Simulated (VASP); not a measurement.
## ZnNi: single point with PBE

ZnNi:

```xyz
2
Lattice="2.9083 0.0000 0.0000 0.0000 2.9083 0.0000 0.0000 0.0000 2.9083" Properties=species:S:1:pos:R:3 pbc="T T T"
Zn    1.4542    1.4542    1.4542
Ni    0.0000    0.0000    0.0000
```

```
Program             : VASP 6.6.1
Task                : single point
Functional          : PBE
Potentials or basis : VASP PAW PBE potentials, release 64 (Zn, Ni)
Cutoff              : 520 eV
k mesh              : 13 × 13 × 13
Occupations         : fermi-dirac, width 0.08 eV
Spin                : collinear spin, typed start
Starting moments    : [0.0, 1.5] μB
```

The pressure is -2.0 GPa. The band gap on the k mesh is none (metal or under the smearing width). The net moment is 0.00 μB per cell. The valence electrons inside the program's atomic spheres are Zn 10.88; Ni 9.25.

Levels at points of the mesh, in eV from the Fermi level:
Spin up:
| k point | band 8 | band 9 | band 10 | band 11 | band 12 | band 13 | band 14 | band 15 |
| --- | --- | --- | --- | --- | --- | --- | --- | --- |
| (0.00, 0.00, 0.00) | -2.09 | -0.89 | -0.89 | -0.89 | 7.14 | 7.14 | 7.14 | 12.49 |
Spin down:
```csv
k point,band 7,band 8,band 9,band 10,band 11,band 12,band 13,band 14,band 15,band 16
"(0.00, 0.00, 0.00)",-2.09,-2.09,-0.89,-0.89,-0.89,7.14,7.14,7.14,12.49,12.49
```

Wall time 47 s on 1 thread of Intel(R) Xeon(R) Platinum 8488C (Sapphire Rapids), with other jobs on the host, peak memory 0.19 GiB.

Caveat: the starting moments collapsed, and a magnetic state may lie lower.
